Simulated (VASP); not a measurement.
PdPt: single point with PBE

PdPt, a slab with vacuum:

```xyz
6
Lattice="2.7668 0.0000 0.0000 -1.3834 2.3961 0.0000 0.0000 0.0000 26.4009" Properties=species:S:1:pos:R:3 pbc="T T T"
Pt    0.0000    1.5974    7.5000
Pt    0.0000    0.0000   12.0604
Pt    1.3834    0.7987   16.6207
Pd    1.3834    0.7987    9.7802
Pd    0.0000    1.5974   14.3406
Pd    0.0000    0.0000   18.9009
```

```json
{"Program": "VASP 6.6.1", "Task": "single point", "Functional": "PBE", "Potentials or basis": "VASP PAW PBE potentials, release 64 (Pt, Pd)", "Cutoff": "520 eV", "k mesh": "8 × 8 × 1", "Occupations": "fermi-dirac, width 0.05 eV", "Spin": "no spin polarisation", "Dipole correction": "yes", "Further INCAR settings": "ALGO = Normal; EDIFF = 1e-06; NBANDS = 39"}
```

```json
{
  "Largest force": "0.230 eV/Å",
  "Band gap on the k mesh": "none (metal or under the smearing width)"
}
```

Forces in eV/Å, atoms in the order of the input:
```
Pt   0.000  0.000 -0.225
Pt   0.000  0.000 -0.019
Pt   0.000  0.000 -0.148
Pd   0.000  0.000  0.154
Pd   0.000  0.000  0.008
Pd   0.000  0.000  0.230
```

Levels at points of the mesh, in eV from the Fermi level:
| k point | band 28 | band 29 | band 30 | band 31 | band 32 | band 33 |
| --- | --- | --- | --- | --- | --- | --- |
| (0.00, 0.00, 0.00) | -1.07 | -1.07 | -0.66 | -0.66 | -0.22 | -0.22 |
| (0.50, 0.00, 0.00) | 0.39 | 0.45 | 0.65 | 1.01 | 2.07 | 2.78 |

It took 2.1 min on 1 thread of Intel(R) Xeon(R) Platinum 8488C (Sapphire Rapids) (shared host), peak memory 0.35 GiB.

The run has no spin-orbit coupling, so splittings on Pt are missing.
